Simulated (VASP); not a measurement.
# A VASP study of EuCd2Sb2 (r2SCAN + rVV10 + U): structure first, properties next, part 10 of 11

How well does r2SCAN + rVV10 + U reproduce what experiment finds for EuCd2Sb2? The cell is relaxed first, and properties follow on it. The start is a computed cell from the Materials Project.

VASP 6.6.1, plane waves and PAW; the level of theory is named at each step.

So far, gap on the k-mesh (eV): step 2 (full relaxation (r2SCAN + rVV10 + U)) 0.202; step 3 (single point with fields (r2SCAN + rVV10 + U)) 0.202; step 5 (total and projected DOS (r2SCAN + rVV10 + U)) 0.202; step 7 (volume scan with r2SCAN + rVV10 + U) 0.253; step 8 (volume scan with r2SCAN + rVV10 + U (run 2)) 0.256.

## Step 10: Volume scan with r2SCAN + rVV10 + U (run 4)

Level of this step: r2SCAN with rVV10, DFT+U (Eu f 6 eV), spin-polarised from a ferromagnetic start; plane waves and PAW (Eu, Cd, Sb) (VASP).

Contents of INCAR:

```
SYSTEM = EuCd2Sb2
PREC = Accurate
ENCUT = 450
EDIFF = 1E-06
NELM = 150
ISMEAR = 1
SIGMA = 0.2
LREAL = .FALSE.
ALGO = Normal
METAGGA = R2SCAN
LUSE_VDW = .TRUE.
IVDW_NL = 2
BPARAM = 11.95
CPARAM = 0.0093
LASPH = .TRUE.
NBANDS = 34
ISPIN = 2
MAGMOM = 6.668 -0.009 -0.009 -0.026 -0.026
LDAU = .TRUE.
LDAUTYPE = 2
LDAUL = 3 -1 -1
LDAUU = 6 0 0
LDAUJ = 0 0 0
LDAUPRINT = 1
LMAXMIX = 6
AMIX = 0.2
BMIX = 1E-04
AMIX_MAG = 0.8
BMIX_MAG = 1E-04
LORBIT = 11
LWAVE = .FALSE.
LCHARG = .FALSE.
KPAR = 4
ISIF = 2
```

Contents of POSCAR:

```
EuCd2Sb2
1.0
    4.7192147267      0.0000000000      0.0000000000
   -2.3596073633      4.0869598392      0.0000000000
    0.0000000000      0.0000000000      7.7228826257
Eu Cd Sb
1 2 2
Direct
    0.0000000000      0.0000000000      0.0000000000
    0.6666666700      0.3333333300      0.3670511780
    0.3333333300      0.6666666700      0.6329488220
    0.6666666700      0.3333333300      0.7531574758
    0.3333333300      0.6666666700      0.2468425242
```

Contents of KPOINTS:

```
Automatic mesh
0
Gamma
6 6 3
0 0 0
```

PAW data sets: Eu, Cd and Sb (PBE family, release 64).

On the command line:

```
> mpirun -np 4 vasp_std
```

The log of the run:

```text
[... set-up lines as in an earlier step ...]
 entering main loop
       N       E                     dE             d eps       ncg     rms          rms(c)
Total rVV10 correction in eV:      1.6062076    65.9557333
Total rVV10 correction in eV:      1.6062076    65.9557333
Total rVV10 correction in eV:      1.6062076    65.9557333
Total rVV10 correction in eV:      1.6062076    65.9557333
DAV:   1     0.258816520746E+03    0.25882E+03   -0.19603E+04  3254   0.413E+03
DAV:   2    -0.824783010402E+02   -0.34129E+03   -0.30965E+03  3406   0.506E+02
DAV:   3    -0.132915474784E+03   -0.50437E+02   -0.49513E+02  3396   0.173E+02
DAV:   4    -0.137909610298E+03   -0.49941E+01   -0.49584E+01  4276   0.409E+01
DAV:   5    -0.138367689749E+03   -0.45808E+00   -0.45656E+00  4382   0.125E+01    0.756E+01
Total rVV10 correction in eV:      1.6069983    65.9557328
Total rVV10 correction in eV:      1.6069983    65.9557328
Total rVV10 correction in eV:      1.6069983    65.9557328
Total rVV10 correction in eV:      1.6069983    65.9557328
[...]
Total rVV10 correction in eV:      1.6439535    65.9557328
DAV:  16    -0.132194866375E+03    0.15435E-05   -0.95229E-05  3712   0.773E-02    0.246E-01
Total rVV10 correction in eV:      1.6440197    65.9557328
Total rVV10 correction in eV:      1.6440197    65.9557328
Total rVV10 correction in eV:      1.6440197    65.9557328
Total rVV10 correction in eV:      1.6440197    65.9557328
DAV:  17    -0.132194864662E+03    0.17129E-05   -0.19095E-05  3592   0.651E-02    0.712E-02
Total rVV10 correction in eV:      1.6440430    65.9557328
Total rVV10 correction in eV:      1.6440430    65.9557328
Total rVV10 correction in eV:      1.6440430    65.9557328
Total rVV10 correction in eV:      1.6440430    65.9557328
DAV:  18    -0.132194864410E+03    0.25159E-06   -0.45135E-06  3232   0.234E-02
Total rVV10 correction in eV:      1.6440498    65.9557328
Total rVV10 correction in eV:      1.6440498    65.9557328
Total rVV10 correction in eV:      1.6440498    65.9557328
Total rVV10 correction in eV:      1.6440498    65.9557328
Total rVV10 correction in eV:      1.6440574    65.9557328
Total rVV10 correction in eV:      1.6440574    65.9557328
Total rVV10 correction in eV:      1.6440574    65.9557328
Total rVV10 correction in eV:      1.6440574    65.9557328
   1 F= -.13219486E+03 E0= -.13219501E+03  d E =0.425363E-03  mag=     6.9968
```

The job ended after 2.9 min (4 MPI ranks of Intel Xeon 6975P-C (Granite Rapids), shared host; peak memory 2.7 GiB; 11 min of CPU time).

OUTCAR, selected parts (step 10):

```text
  Total       -0.0419451     -0.0419451     -0.0242267     -0.0000000      0.0000000     -0.0000000
  in kB       -0.4511723     -0.4511723     -0.2605890     -0.0000000      0.0000000     -0.0000000
  external PRESSURE =      -0.3876446 kB  Pullay stress =       0.0000000 kB

 POSITION                                       TOTAL-FORCE (eV/Angst)
 -----------------------------------------------------------------------------------
      0.00000      0.00000      0.00000         0.000000      0.000000      0.000000
      2.35961      1.36232      2.83469        -0.000000      0.000000      0.004078
     -0.00000      2.72464      4.88819         0.000000      0.000000     -0.004078
      2.35961      1.36232      5.81655         0.000000     -0.000000      0.006012
     -0.00000      2.72464      1.90634        -0.000000      0.000000     -0.006012
 -----------------------------------------------------------------------------------
    total drift:                                0.000000      0.000000      0.000000

  FREE ENERGIE OF THE ION-ELECTRON SYSTEM (eV)
  ---------------------------------------------------
  free  energy   TOTEN  =      -132.1948644102 eV

  energy  without entropy=     -132.1952897731  energy(sigma->0) =     -132.19500620

[... 3 parts as in an earlier step ...]

[... 1 further part left out ...]
[key lines of the parts left out:]
E-fermi :   4.1002
```

The pressure falls from 0.99 to -0.04 GPa.

The run ends at a pressure of -0.04 GPa, with forces up to 0.0060 eV/Å.

## Step 11: Volume scan with r2SCAN + rVV10 + U (run 5)

INCAR is that of step 10.

Edit POSCAR of step 10 so:

```diff
@@ -2,5 +2,5 @@
 1.0
-    4.7192147267      0.0000000000      0.0000000000
-   -2.3596073633      4.0869598392      0.0000000000
-    0.0000000000      0.0000000000      7.7228826257
+    4.7504687152      0.0000000000      0.0000000000
+   -2.3752343575      4.1140265872      0.0000000000
+    0.0000000000      0.0000000000      7.7740290343
 Eu Cd Sb
```

KPOINTS is that of step 10.

On the command line:

```
> mpirun -np 4 vasp_std
```

The log of the run:

```text
[... set-up lines as in an earlier step ...]
 entering main loop
       N       E                     dE             d eps       ncg     rms          rms(c)
Total rVV10 correction in eV:      1.6200694    65.9557333
Total rVV10 correction in eV:      1.6200694    65.9557333
Total rVV10 correction in eV:      1.6200694    65.9557333
Total rVV10 correction in eV:      1.6200694    65.9557333
DAV:   1     0.262729651104E+03    0.26273E+03   -0.19641E+04  3242   0.408E+03
DAV:   2    -0.806513736162E+02   -0.34338E+03   -0.30827E+03  3320   0.507E+02
DAV:   3    -0.132982394755E+03   -0.52331E+02   -0.51307E+02  3400   0.181E+02
DAV:   4    -0.137862198916E+03   -0.48798E+01   -0.48411E+01  4274   0.439E+01
DAV:   5    -0.138325491806E+03   -0.46329E+00   -0.46175E+00  4440   0.123E+01    0.765E+01
Total rVV10 correction in eV:      1.6210474    65.9557340
Total rVV10 correction in eV:      1.6210474    65.9557340
Total rVV10 correction in eV:      1.6210474    65.9557340
Total rVV10 correction in eV:      1.6210474    65.9557340
[...]
Total rVV10 correction in eV:      1.6581392    65.9557341
DAV:  16    -0.132188862799E+03    0.50626E-07   -0.72914E-05  3768   0.471E-02    0.219E-01
Total rVV10 correction in eV:      1.6581272    65.9557341
Total rVV10 correction in eV:      1.6581272    65.9557341
Total rVV10 correction in eV:      1.6581272    65.9557341
Total rVV10 correction in eV:      1.6581272    65.9557341
DAV:  17    -0.132188863938E+03   -0.11397E-05   -0.89546E-06  3344   0.372E-02    0.935E-02
Total rVV10 correction in eV:      1.6581680    65.9557341
Total rVV10 correction in eV:      1.6581680    65.9557341
Total rVV10 correction in eV:      1.6581680    65.9557341
Total rVV10 correction in eV:      1.6581680    65.9557341
DAV:  18    -0.132188863039E+03    0.89952E-06   -0.44844E-06  2936   0.176E-02
Total rVV10 correction in eV:      1.6581620    65.9557341
Total rVV10 correction in eV:      1.6581620    65.9557341
Total rVV10 correction in eV:      1.6581620    65.9557341
Total rVV10 correction in eV:      1.6581620    65.9557341
Total rVV10 correction in eV:      1.6581764    65.9557341
Total rVV10 correction in eV:      1.6581764    65.9557341
Total rVV10 correction in eV:      1.6581764    65.9557341
Total rVV10 correction in eV:      1.6581764    65.9557341
   1 F= -.13218886E+03 E0= -.13218892E+03  d E =0.170669E-03  mag=     6.9958
```

Run time: 2.9 min. Hardware: 4 MPI ranks; peak memory 2.7 GiB.

Parts of OUTCAR (step 11):

```text
  Total       -0.9356446     -0.9356446     -0.8604755     -0.0000000      0.0000000      0.0000000
  in kB       -9.8666963     -9.8666963     -9.0740128     -0.0000000      0.0000000      0.0000000
  external PRESSURE =      -9.6024685 kB  Pullay stress =       0.0000000 kB

 POSITION                                       TOTAL-FORCE (eV/Angst)
 -----------------------------------------------------------------------------------
      0.00000      0.00000      0.00000        -0.000000      0.000000      0.000000
      2.37523      1.37134      2.85347        -0.000000      0.000000      0.005714
     -0.00000      2.74268      4.92056         0.000000     -0.000000     -0.005714
      2.37523      1.37134      5.85507        -0.000000     -0.000000     -0.054389
     -0.00000      2.74268      1.91896        -0.000000      0.000000      0.054389
 -----------------------------------------------------------------------------------
    total drift:                                0.000000      0.000000      0.000000

  FREE ENERGIE OF THE ION-ELECTRON SYSTEM (eV)
  ---------------------------------------------------
  free  energy   TOTEN  =      -132.1888630387 eV

  energy  without entropy=     -132.1890337072  energy(sigma->0) =     -132.18891993

 magnetization (x)
# of ion       s       p       d       f       tot
--------------------------------------------------
    1       -0.025  -0.196   0.047   6.842   6.669
    2       -0.003  -0.005  -0.001   0.000  -0.009
    3       -0.003  -0.005  -0.001   0.000  -0.009
    4       -0.005  -0.021   0.001   0.000  -0.026
    5       -0.005  -0.021   0.001   0.000  -0.026
--------------------------------------------------
tot         -0.042  -0.248   0.047   6.842   6.600

[... 1 part as in an earlier step ...]

[... 2 further parts left out ...]
[key lines of the parts left out:]
E-fermi :   3.8982
```

The pressure falls from -0.04 to -0.96 GPa.

The run ends at a pressure of -0.96 GPa, with forces up to 0.054 eV/Å.

## Step 12: Volume scan with r2SCAN + rVV10 + U (run 6)

INCAR is that of step 11.

Edit POSCAR of step 11 so:

```diff
@@ -2,5 +2,5 @@
 1.0
-    4.7504687152      0.0000000000      0.0000000000
-   -2.3752343575      4.1140265872      0.0000000000
-    0.0000000000      0.0000000000      7.7740290343
+    4.7813167790      0.0000000000      0.0000000000
+   -2.3906583895      4.1407417941      0.0000000000
+    0.0000000000      0.0000000000      7.8245111568
 Eu Cd Sb
```

KPOINTS is that of step 11.

On the command line:

```
> mpirun -np 4 vasp_std
```

The log of the run:

```text
[... set-up lines as in an earlier step ...]
 entering main loop
       N       E                     dE             d eps       ncg     rms          rms(c)
Total rVV10 correction in eV:      1.6336135    65.9557333
Total rVV10 correction in eV:      1.6336135    65.9557333
Total rVV10 correction in eV:      1.6336135    65.9557333
Total rVV10 correction in eV:      1.6336135    65.9557333
DAV:   1     0.248500226780E+03    0.24850E+03   -0.19495E+04  3258   0.407E+03
DAV:   2    -0.847469358073E+02   -0.33325E+03   -0.30117E+03  3334   0.503E+02
DAV:   3    -0.133487122380E+03   -0.48740E+02   -0.47751E+02  3466   0.168E+02
DAV:   4    -0.137849667356E+03   -0.43625E+01   -0.43225E+01  4324   0.427E+01
DAV:   5    -0.138260422730E+03   -0.41076E+00   -0.40931E+00  4392   0.113E+01    0.744E+01
Total rVV10 correction in eV:      1.6348143    65.9557347
Total rVV10 correction in eV:      1.6348143    65.9557347
Total rVV10 correction in eV:      1.6348143    65.9557347
Total rVV10 correction in eV:      1.6348143    65.9557347
[...]
Total rVV10 correction in eV:      1.6718364    65.9557349
DAV:  16    -0.132166132728E+03    0.18458E-05   -0.77778E-05  3560   0.532E-02    0.207E-01
Total rVV10 correction in eV:      1.6718548    65.9557349
Total rVV10 correction in eV:      1.6718548    65.9557349
Total rVV10 correction in eV:      1.6718548    65.9557349
Total rVV10 correction in eV:      1.6718548    65.9557349
DAV:  17    -0.132166133054E+03   -0.32579E-06   -0.10630E-05  3536   0.436E-02    0.716E-02
Total rVV10 correction in eV:      1.6718810    65.9557349
Total rVV10 correction in eV:      1.6718810    65.9557349
Total rVV10 correction in eV:      1.6718810    65.9557349
Total rVV10 correction in eV:      1.6718810    65.9557349
DAV:  18    -0.132166132304E+03    0.74987E-06   -0.28314E-06  2512   0.136E-02
Total rVV10 correction in eV:      1.6718890    65.9557349
Total rVV10 correction in eV:      1.6718890    65.9557349
Total rVV10 correction in eV:      1.6718890    65.9557349
Total rVV10 correction in eV:      1.6718890    65.9557349
Total rVV10 correction in eV:      1.6718959    65.9557349
Total rVV10 correction in eV:      1.6718959    65.9557349
Total rVV10 correction in eV:      1.6718959    65.9557349
Total rVV10 correction in eV:      1.6718959    65.9557349
   1 F= -.13216613E+03 E0= -.13216610E+03  d E =-.102247E-03  mag=     6.9949
```

Run time: 2.9 min. Hardware: 4 MPI ranks; peak memory 2.6 GiB.

Parts of OUTCAR (step 12):

```text
  Total       -1.7755055     -1.7755055     -1.6468108     -0.0000000     -0.0000000      0.0000000
  in kB      -18.3632570    -18.3632570    -17.0322260     -0.0000000     -0.0000000      0.0000000
  external PRESSURE =     -17.9195800 kB  Pullay stress =       0.0000000 kB

 POSITION                                       TOTAL-FORCE (eV/Angst)
 -----------------------------------------------------------------------------------
      0.00000      0.00000      0.00000         0.000000      0.000000      0.000000
      2.39066      1.38025      2.87200        -0.000000      0.000000      0.007387
     -0.00000      2.76049      4.95252         0.000000     -0.000000     -0.007387
      2.39066      1.38025      5.89309         0.000000     -0.000000     -0.108768
     -0.00000      2.76049      1.93142        -0.000000      0.000000      0.108768
 -----------------------------------------------------------------------------------
    total drift:                                0.000000      0.000000      0.000000

  FREE ENERGIE OF THE ION-ELECTRON SYSTEM (eV)
  ---------------------------------------------------
  free  energy   TOTEN  =      -132.1661323037 eV

  energy  without entropy=     -132.1660300569  energy(sigma->0) =     -132.16609822

 magnetization (x)
# of ion       s       p       d       f       tot
--------------------------------------------------
    1       -0.025  -0.196   0.046   6.844   6.669
    2       -0.003  -0.005  -0.001   0.000  -0.009
    3       -0.003  -0.005  -0.001   0.000  -0.009
    4       -0.005  -0.021   0.001   0.000  -0.026
    5       -0.005  -0.021   0.001   0.000  -0.026
--------------------------------------------------
tot         -0.041  -0.248   0.046   6.844   6.601

[... 1 part as in an earlier step ...]

[... 2 further parts left out ...]
[key lines of the parts left out:]
E-fermi :   3.7047
```

The pressure falls from -0.96 to -1.79 GPa.

The run ends at a pressure of -1.79 GPa, with forces up to 0.11 eV/Å.

## Step 13: Volume scan with r2SCAN + rVV10 + U (run 7)

A prediction first. A parabola through the 6 pressures of evenly scaled cells so far, P = -0.04 -49.0 t +113 t² GPa with t = ln(V/V₁) and V₁ the volume at scale 1, gives -2.51 GPa at t = +0.0583.

INCAR is that of step 12.

Edit POSCAR of step 12 so:

```diff
@@ -2,5 +2,5 @@
 1.0
-    4.7813167790      0.0000000000      0.0000000000
-   -2.3906583895      4.1407417941      0.0000000000
-    0.0000000000      0.0000000000      7.8245111568
+    4.8117718471      0.0000000000      0.0000000000
+   -2.4058859235      4.1671166568      0.0000000000
+    0.0000000000      0.0000000000      7.8743501512
 Eu Cd Sb
```

KPOINTS is that of step 12.

On the command line:

```
> mpirun -np 4 vasp_std
```

The log of the run:

```text
[... set-up lines as in an earlier step ...]
 entering main loop
       N       E                     dE             d eps       ncg     rms          rms(c)
Total rVV10 correction in eV:      1.6468526    65.9557333
Total rVV10 correction in eV:      1.6468526    65.9557333
Total rVV10 correction in eV:      1.6468526    65.9557333
Total rVV10 correction in eV:      1.6468526    65.9557333
DAV:   1     0.255364663275E+03    0.25536E+03   -0.19632E+04  3232   0.408E+03
DAV:   2    -0.826627948568E+02   -0.33803E+03   -0.30602E+03  3352   0.509E+02
DAV:   3    -0.133042676339E+03   -0.50380E+02   -0.49242E+02  3454   0.172E+02
DAV:   4    -0.137756797074E+03   -0.47141E+01   -0.46761E+01  4332   0.432E+01
DAV:   5    -0.138185696374E+03   -0.42890E+00   -0.42740E+00  4380   0.118E+01    0.726E+01
Total rVV10 correction in eV:      1.6482111    65.9557346
Total rVV10 correction in eV:      1.6482111    65.9557346
Total rVV10 correction in eV:      1.6482111    65.9557346
Total rVV10 correction in eV:      1.6482111    65.9557346
[...]
Total rVV10 correction in eV:      1.6851782    65.9557347
DAV:  16    -0.132128887701E+03    0.67679E-05   -0.98680E-05  3728   0.110E-01    0.268E-01
Total rVV10 correction in eV:      1.6851853    65.9557347
Total rVV10 correction in eV:      1.6851853    65.9557347
Total rVV10 correction in eV:      1.6851853    65.9557347
Total rVV10 correction in eV:      1.6851853    65.9557347
DAV:  17    -0.132128888782E+03   -0.10805E-05   -0.14345E-05  3640   0.513E-02    0.102E-01
Total rVV10 correction in eV:      1.6852306    65.9557347
Total rVV10 correction in eV:      1.6852306    65.9557347
Total rVV10 correction in eV:      1.6852306    65.9557347
Total rVV10 correction in eV:      1.6852306    65.9557347
DAV:  18    -0.132128887921E+03    0.86061E-06   -0.46101E-06  2912   0.206E-02
Total rVV10 correction in eV:      1.6852281    65.9557347
Total rVV10 correction in eV:      1.6852281    65.9557347
Total rVV10 correction in eV:      1.6852281    65.9557347
Total rVV10 correction in eV:      1.6852281    65.9557347
Total rVV10 correction in eV:      1.6852386    65.9557347
Total rVV10 correction in eV:      1.6852386    65.9557347
Total rVV10 correction in eV:      1.6852386    65.9557347
Total rVV10 correction in eV:      1.6852386    65.9557347
   1 F= -.13212889E+03 E0= -.13212877E+03  d E =-.346439E-03  mag=     6.9941
```

Elapsed: 2.9 min, on 4 MPI ranks; peak memory 2.7 GiB; 11 min of CPU time.

Parts of OUTCAR (step 13):

```text
  Total       -2.5417618     -2.5417618     -2.3677312     -0.0000000      0.0000000      0.0000000
  in kB      -25.7922969    -25.7922969    -24.0263375     -0.0000000      0.0000000      0.0000000
  external PRESSURE =     -25.2036437 kB  Pullay stress =       0.0000000 kB

 POSITION                                       TOTAL-FORCE (eV/Angst)
 -----------------------------------------------------------------------------------
      0.00000      0.00000      0.00000         0.000000      0.000000      0.000000
      2.40589      1.38904      2.89029        -0.000000      0.000000      0.009977
     -0.00000      2.77808      4.98406         0.000000     -0.000000     -0.009977
      2.40589      1.38904      5.93063        -0.000000     -0.000000     -0.158282
     -0.00000      2.77808      1.94372         0.000000      0.000000      0.158282
 -----------------------------------------------------------------------------------
    total drift:                                0.000000      0.000000      0.000000

  FREE ENERGIE OF THE ION-ELECTRON SYSTEM (eV)
  ---------------------------------------------------
  free  energy   TOTEN  =      -132.1288879212 eV

  energy  without entropy=     -132.1285414825  energy(sigma->0) =     -132.12877244

 magnetization (x)
# of ion       s       p       d       f       tot
--------------------------------------------------
    1       -0.025  -0.196   0.045   6.846   6.670
    2       -0.003  -0.005  -0.001   0.000  -0.008
    3       -0.003  -0.005  -0.001   0.000  -0.008
    4       -0.005  -0.021   0.001   0.000  -0.026
    5       -0.005  -0.021   0.001   0.000  -0.026
--------------------------------------------------
tot         -0.040  -0.249   0.045   6.846   6.602

[... 1 part as in an earlier step ...]

[... 2 further parts left out ...]
[key lines of the parts left out:]
E-fermi :   3.5198
```

The pressure falls from -1.79 to -2.52 GPa. The parabola predicted -2.51 GPa, +0.01 GPa off.

## Step 14: The series together

Times are for 4 MPI ranks of Intel Xeon 6975P-C (Granite Rapids), shared host. Results by setting:

```csv
no.,volume scale,energy above the lowest point (meV/atom),pressure (GPa),time,memory (GiB)
1,0.94,19.87,3.424,2.3 min,2.2
2,0.96,8.81,2.142,2.3 min,2.3
3,0.98,2.37,0.9925,2.3 min,2.3
4,1,0,-0.03876,2.9 min,2.7
5,1.02,1.22,-0.9602,2.9 min,2.7
6,1.04,5.78,-1.792,2.9 min,2.6
7,1.06,13.25,-2.520,2.9 min,2.7
```

## Step 15: Fit for r2SCAN + rVV10 + U

This step: Birch-Murnaghan fit, r2SCAN with rVV10, DFT+U (Eu f 6 eV); plane waves and PAW (VASP 6.6.1).

This step runs nothing: it gathers the runs above.

This step gave:

- pressure derivative of the bulk modulus: 4.564
- r.m.s. error of the fit: 1.70e-5 eV/atom
- minimum inside the sampled range: yes
- bulk modulus: 48.47 GPa
- equilibrium volume of the fit: 29.87 Å³/atom

The energy above the fitted minimum by volume:

```csv
volume (Å³/atom),energy above the fitted minimum (eV/atom)
28.00,0.0199
28.60,0.00887
29.19,0.00243
29.79,5.8e-5
30.39,0.00128
30.98,0.00584
31.58,0.0133
```

The fitted volume lies +0.27 % from the relaxed one. At a finite cutoff and mesh the minimum of the energy and the zero of the stress don't quite coincide, and the relaxation stops at a threshold. The atoms bear forces along the scan, since they were held; freeing them would lower the modulus.

(Continued in part 11 of 11.)

[Lines on the potential files, build, host, timing and source positions are cut from VASP's logs without a mark.]

[Logs are printed without paths, hosts, clocks, repeated set-up lines and the standing remarks that a program may print on its own settings, such as how far it seeks lower states.]

[Hosts, paths, dates, database ids (printed as entryN), source tags and the programs' standing remarks are cut or masked in the printed files.]

[A measured line is paired with the nearest computed mode of its activity, which favours agreement.]

[In band tables of VASP the shares of atoms and orbitals are scaled to a sum of 1 inside the atoms' spheres.]
